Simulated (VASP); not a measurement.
# CaMg (Pmmm) in VASP: single point with r2SCAN

Aim: the single point of CaMg with r2SCAN.

Program: VASP 6.6.1. These are calculated values, not measurements. Logs are shortened: lines on timing, memory, paths and dates and some standing lists are left out, and cuts for length are marked.

**1. The cell of the first run**

The structure is orthorhombic, space group Pmmm (No. 47). The conventional cell has a = 3.725 Å, b = 3.862 Å, c = 4.329 Å, α = 90.00°, β = 90.00°, γ = 90.00°. Within 4.5 Å of Ca (site symmetry mmm) lie 8 Mg at 3.45 Å and 6 Ca at 3.73 to 4.33 Å. Within 4.5 Å of Mg (site symmetry mmm) lie 8 Ca at 3.45 Å and 6 Mg at 3.73 to 4.33 Å.

**2. Single point, r2SCAN (strain -0.0750 x Voigt [1, -1, 0, 0, 0, 0])**

POSCAR

```
CaMg
1.0
    3.7253194515      0.0000000000      0.0000000000
    0.0000000000      4.3294253085      0.0000000000
    0.0000000000      0.0000000000      3.8616243500
Ca Mg
1 1
Direct
    0.0000000000      0.0000000000      0.5000000000
    0.5000000000      0.5000000000      0.0000000000
```

INCAR.step1

```
ALGO = Normal
EDIFF = 1E-4
ENCUT = 520
GGA = PE
ISMEAR = 0
LASPH = True
LCHARG = False
LREAL = False
LWAVE = True
NBANDS = 13
NELM = 60
PREC = Accurate
SIGMA = 0.15
```

INCAR.step2

```
ALGO = Normal
EDIFF = 1E-7
ENCUT = 520
ISIF = 2
ISMEAR = 0
ISTART = 1
LASPH = True
LCHARG = False
LMIXTAU = True
LREAL = False
LWAVE = False
METAGGA = R2SCAN
NBANDS = 13
NELM = 60
PREC = Accurate
SIGMA = 0.15
```

KPOINTS

```
k-points
0
Gamma
  12 12 12
```

Potentials or basis: VASP PAW PBE potentials, release 64 (Ca_sv, Mg).

The run is started by

```sh
$ cat potpaw_PBE.64/Ca_sv/POTCAR potpaw_PBE.64/Mg/POTCAR > POTCAR
$ cp INCAR.step1 INCAR
$ mpirun -np 1 vasp_std > vasp.out
$ cp INCAR.step2 INCAR
$ mpirun -np 1 vasp_std > vasp.out
```

OUTCAR:

```text
EDIFF = 1E-7
   ENCUT = 520
   ISIF = 2
   ISMEAR = 0
   ISTART = 1
   LASPH = True
   LREAL = False
   METAGGA = R2SCAN
   NELM = 60
   PREC = Accurate

 ion  position               nearest neighbor table
   1  0.000  0.000  0.500-
   2  0.500  0.500  0.000-

  LATTYP: Found a simple orthorhombic cell.
 ALAT       =     3.7253194515
 B/A-ratio  =     1.0365887813
 C/A-ratio  =     1.1621621622

  Lattice vectors:

 A1 = (  -3.7253194515,   0.0000000000,   0.0000000000)
 A2 = (   0.0000000000,   0.0000000000,   3.8616243500)
 A3 = (   0.0000000000,   4.3294253085,   0.0000000000)

Analysis of symmetry for initial positions (statically):
=====================================================================
 Subroutine PRICEL returns:
 Original cell was already a primitive cell.

 Routine SETGRP: Setting up the symmetry group for a
 simple orthorhombic supercell.

 Subroutine GETGRP returns: Found  8 space group operations
 (whereof  8 operations were pure point group operations)
 out of a pool of  8 trial point group operations.

The static configuration has the point symmetry D_2h.

Analysis of symmetry for dynamics (positions and initial velocities):
=====================================================================
 Subroutine PRICEL returns:
 Original cell was already a primitive cell.

 Routine SETGRP: Setting up the symmetry group for a
 simple orthorhombic supercell.

 Subroutine GETGRP returns: Found  8 space group operations
 (whereof  8 operations were pure point group operations)
 out of a pool of  8 trial point group operations.

The dynamic configuration has the point symmetry D_2h.

 Subroutine INISYM returns: Found  8 space group operations
 (whereof  8 operations are pure point group operations),
 and found     1 'primitive' translations

----------------------------------------------------------------------------------------

                                     Primitive cell

  volume of cell :      62.2822

  direct lattice vectors                    reciprocal lattice vectors
     3.725319451  0.000000000  0.000000000     0.268433355  0.000000000  0.000000000
     0.000000000  4.329425309  0.000000000     0.000000000  0.230977538  0.000000000
     0.000000000  0.000000000  3.861624350     0.000000000  0.000000000  0.258958384

  length of vectors
     3.725319451  4.329425309  3.861624350     0.268433355  0.230977538  0.258958384

  position of ions in fractional coordinates (direct lattice)
     0.000000000  0.000000000  0.500000000
     0.500000000  0.500000000  0.000000000

  ion indices of the primitive-cell ions
   primitive index   ion index
                 1           1
                 2           2

----------------------------------------------------------------------------------------

 KPOINTS: k-points

Automatic generation of k-mesh.
 Grid dimensions read from file:
 generate k-points for:   12   12   12

 Generating k-lattice:

  Cartesian coordinates                     Fractional coordinates (reciprocal lattice)
     0.022369446  0.000000000  0.000000000     0.083333333  0.000000000  0.000000000
     0.000000000  0.019248128  0.000000000     0.000000000  0.083333333  0.000000000
     0.000000000  0.000000000  0.021579865     0.000000000  0.000000000  0.083333333

  Length of vectors
     0.022369446  0.019248128  0.021579865

  Shift w.r.t. Gamma in fractional coordinates (k-lattice)
     0.000000000  0.000000000  0.000000000

 Subroutine IBZKPT returns following result:
 ===========================================

 Found    343 irreducible k-points:

 Following reciprocal coordinates:
            Coordinates               Weight
  0.000000  0.000000  0.000000      1.000000
  0.083333  0.000000  0.000000      2.000000
  0.166667  0.000000  0.000000      2.000000
  0.250000  0.000000  0.000000      2.000000
  0.333333  0.000000  0.000000      2.000000
  0.416667  0.000000  0.000000      2.000000
[... 16 lines left out ...]
  0.083333  0.250000  0.000000      4.000000
  0.166667  0.250000  0.000000      4.000000
 [... further k-points ...]
   k-points           NKPTS =    343   k-points in BZ     NKDIM =    343   number of bands    NBANDS=     13
   number of dos      NEDOS =    301   number of ions     NIONS =      2
   total plane-waves  NPLWV =  26880
   dimension x,y,z NGX =    28 NGY =   32 NGZ =   30
   dimension x,y,z NGXF=    56 NGYF=   64 NGZF=   60
   ions per type =               1   1
   NGX,Y,Z   is equivalent  to a cutoff of  12.50, 12.29, 12.92 a.u.
   NGXF,Y,Z  is equivalent  to a cutoff of  24.99, 24.58, 25.83 a.u.
 SYSTEM =  unknown system
   PREC   = accura    normal or accurate (medium, high low for compatibility)
   ISTART =      1    job   : 0-new  1-cont  2-samecut
   ICHARG =      0    charge: 1-file 2-atom 10-const
   ISPIN  =      1    spin polarized calculation?
   LNONCOLLINEAR =      F non collinear calculations
   LSORBIT =      F    spin-orbit coupling
   LASPH  =      T    aspherical Exc in radial PAW
   ENCUT  =  520.0 eV  38.22 Ry    6.18 a.u.   6.93  8.05  7.18*2*pi/ulx,y,z
   NELM   =     60;   NELMIN=  2; NELMDL=  0     # of ELM steps
   EDIFF  = 0.1E-06   stopping-criterion for ELM
   LREAL  =      F    real-space projection
   EDIFFG = 0.1E-05   stopping-criterion for IOM
   NSW    =      0    number of steps for IOM
   IBRION =     -1    ionic relax: 0-MD 1-quasi-New 2-CG
   NFREE  =      0    steps in history (QN), initial steepest desc. (CG)
   ISIF   =      2    stress and relaxation
   ISYM   =      2    0-nonsym 1-usesym 2-fastsym
   POTIM  = 0.5000    time-step for ionic-motion
   TEBEG  =    0.0;   TEEND  =   0.0 temperature during run
   PSTRESS=    0.0 pullay stress
   NELECT =      12.0000    total number of electrons
   NUPDOWN=      -1.0000    fix difference up-down
   EMIN   =  10.00;   EMAX   =-10.00  energy-range for DOS
   EFERMI =   0.00;   METHOD = LEGACY
   ISMEAR =     0;   SIGMA  =   0.15  broadening in eV -4-tet -1-fermi 0-gaus
   EFERMI_NEDOS =   21; number of points for ismear=-14 and -15
   IALGO  =     38    algorithm
   IMIX   =      4    mixing-type and parameters
     AMIX     =   0.40;   BMIX     =  1.00
     AMIX_MAG =   1.60;   BMIX_MAG =  1.00
  volume/ion in A,a.u.               =      31.14       210.15
  Fermi-wavevector in a.u.,A,eV,Ry     =   0.945542  1.786815 12.164274  0.894049
  Thomas-Fermi vector in A             =   2.073453
   LORBIT       =      0    0 simple, 1 ext, 2 COOP (PROOUT), +10 PAW based schemes
   METAGGA = R2SCAN    functional components
   LHFCALC =     F    Hartree Fock is set to
   AEXX    =    0.0000 exact exchange contribution
   IVDW    =     0    specifies the selected vdW correction
   LEPSILON=     F    determine dielectric tensor
   LRPA    =     F    only Hartree local field effects (RPA)
 non-spin polarized calculation
 Gauss-broadening in eV      SIGMA  =   0.15
  energy-cutoff  :      520.00
  volume of cell :       62.28
 maximum number of plane-waves:      1704
 NGX is ok and might be reduce to    28
   NGX = 13   NGY = 17   NGZ = 15

 number of electron      12.0000000 magnetization

 Free energy of the ion-electron system (eV)
  ---------------------------------------------------
  ext. energy  EPLUGINS =         0.00000000
  ---------------------------------------------------
  free energy    TOTEN  =       -11.31917793 eV

  energy without entropy =      -11.30151397  energy(sigma->0) =      -11.31034595

 E-fermi :   2.2048     XC(G=0):  -8.6739

 val. band max:        2.2009274791   @ k =   0.4167   0.1667   0.4167
 cond. band min:       2.2062578783   @ k =   0.0000   0.0000   0.2500
 fundamental gap:      0.0053303992
 Fermi energy:         2.2047618095

 k-point     1 :       0.0000    0.0000    0.0000
  band No.  band energies     occupation
      1     -41.0727      2.00000
      2     -21.1796      2.00000
      3     -21.1558      2.00000
      4     -21.1530      2.00000
      5      -3.2655      2.00000
      6       3.1095      0.00000
      7       3.5787      0.00000
      8       4.8874      0.00000
      9       6.2639      0.00000
     10       6.4349      0.00000
     11       6.7742      0.00000
     12       7.0121      0.00000
     13       7.7965      0.00000

 k-point     2 :       0.0833    0.0000    0.0000
  band No.  band energies     occupation
      1     -41.0721      2.00000
      2     -21.1786      2.00000
      3     -21.1618      2.00000
      4     -21.1550      2.00000
      5      -3.1786      2.00000
      6       3.1504      0.00000
      7       3.5330      0.00000
      8       4.7924      0.00000
      9       6.2827      0.00000
     10       6.3804      0.00000
     11       6.5573      0.00000
     12       7.3648      0.00000
     13       7.4437      0.00000

 k-point     3 :       0.1667    0.0000    0.0000
  band No.  band energies     occupation
      1     -41.0704      2.00000
      2     -21.1859      2.00000
      3     -21.1761      2.00000
      4     -21.1527      2.00000
      5      -2.9203      2.00000
      6       3.0908      0.00000
      7       3.4701      0.00000
      8       4.5743      0.00000
      9       5.9384      0.00000
     10       6.3349      0.00000
     11       6.7776      0.00000
     12       6.8672      0.00000
     13       8.0097      0.00000
[... 305 lines left out ...]
 k-point    23 :       0.0833    0.2500    0.0000
  band No.  band energies     occupation
      1     -41.0714      2.00000
      2     -21.1946      2.00000
      3     -21.1606      2.00000
      4     -21.1538      2.00000
      5      -2.6169      2.00000
      6       1.4228      2.00000
      7       3.7820      0.00000
      8       5.2949      0.00000
      9       5.4653      0.00000
     10       6.0695      0.00000
     11       6.6298      0.00000
     12       8.4569      0.00000
     13       8.5830      0.00000

 k-point    24 :       0.1667    0.2500    0.0000
  band No.  band energies     occupation
      1     -41.0698      2.00000
      2     -21.1919      2.00000
      3     -21.1844      2.00000
      4     -21.1516      2.00000
      5      -2.3716      2.00000
      6       1.6141      2.00000
      7       3.5349      0.00000
      8       4.8347      0.00000
      9       5.5308      0.00000
     10       6.2769      0.00000
     11       6.3141      0.00000
     12       7.8313      0.00000
     13       9.0382      0.00000

 [... further k-points ...]
[... 5 lines left out ...]
  --------------------------------------------------------------------------------------
  -------------------------------------------------------------------------------------
  Total        0.4381869     -0.2363681     -0.0138654      0.0000000      0.0000000      0.0000000
  in kB       11.2721351     -6.0804494     -0.3566792      0.0000000      0.0000000      0.0000000
  external PRESSURE =       1.6116688 kB  Pullay stress =       0.0000000 kB

 VOLUME and BASIS-vectors are now :
 -----------------------------------------------------------------------------
  energy-cutoff  :      520.00
  volume of cell :       62.28
      direct lattice vectors                 reciprocal lattice vectors
     3.725319451  0.000000000  0.000000000     0.268433355  0.000000000  0.000000000
     0.000000000  4.329425309  0.000000000     0.000000000  0.230977538  0.000000000
     0.000000000  0.000000000  3.861624350     0.000000000  0.000000000  0.258958384

 POSITION                                       TOTAL-FORCE (eV/Angst)
 -----------------------------------------------------------------------------------
      0.00000      0.00000      1.93081         0.000000      0.000000      0.000000
      1.86266      2.16471      0.00000         0.000000      0.000000      0.000000
 -----------------------------------------------------------------------------------
    total drift:                               -0.000000     -0.000000      0.000000

  FREE ENERGIE OF THE ION-ELECTRON SYSTEM (eV)
  ---------------------------------------------------
  free  energy   TOTEN  =       -11.3191779266 eV

  energy  without entropy=      -11.3015139693  energy(sigma->0) =      -11.31034595
```

Run time: 11 min. Hardware: 1 thread of Intel Xeon 8481C, shared host; peak memory 0.43 GiB.

What came out:

```yaml
Free_energy: -11.3192 eV
Pressure: 0.2 GPa
Band_gap_on_the_k_mesh: zero (bands 6 and 7 overlap by 1.54 eV)
```

Stress tensor (GPa, compression positive):
```
 1.13  0.00  0.00
 0.00 -0.61  0.00
 0.00  0.00 -0.04
```

Caveat: the cell differs from its parent crystal (strain -0.0750 x Voigt [1, -1, 0, 0, 0, 0]); the PAW data sets were made with another functional, which shifts forces and pressure a little.
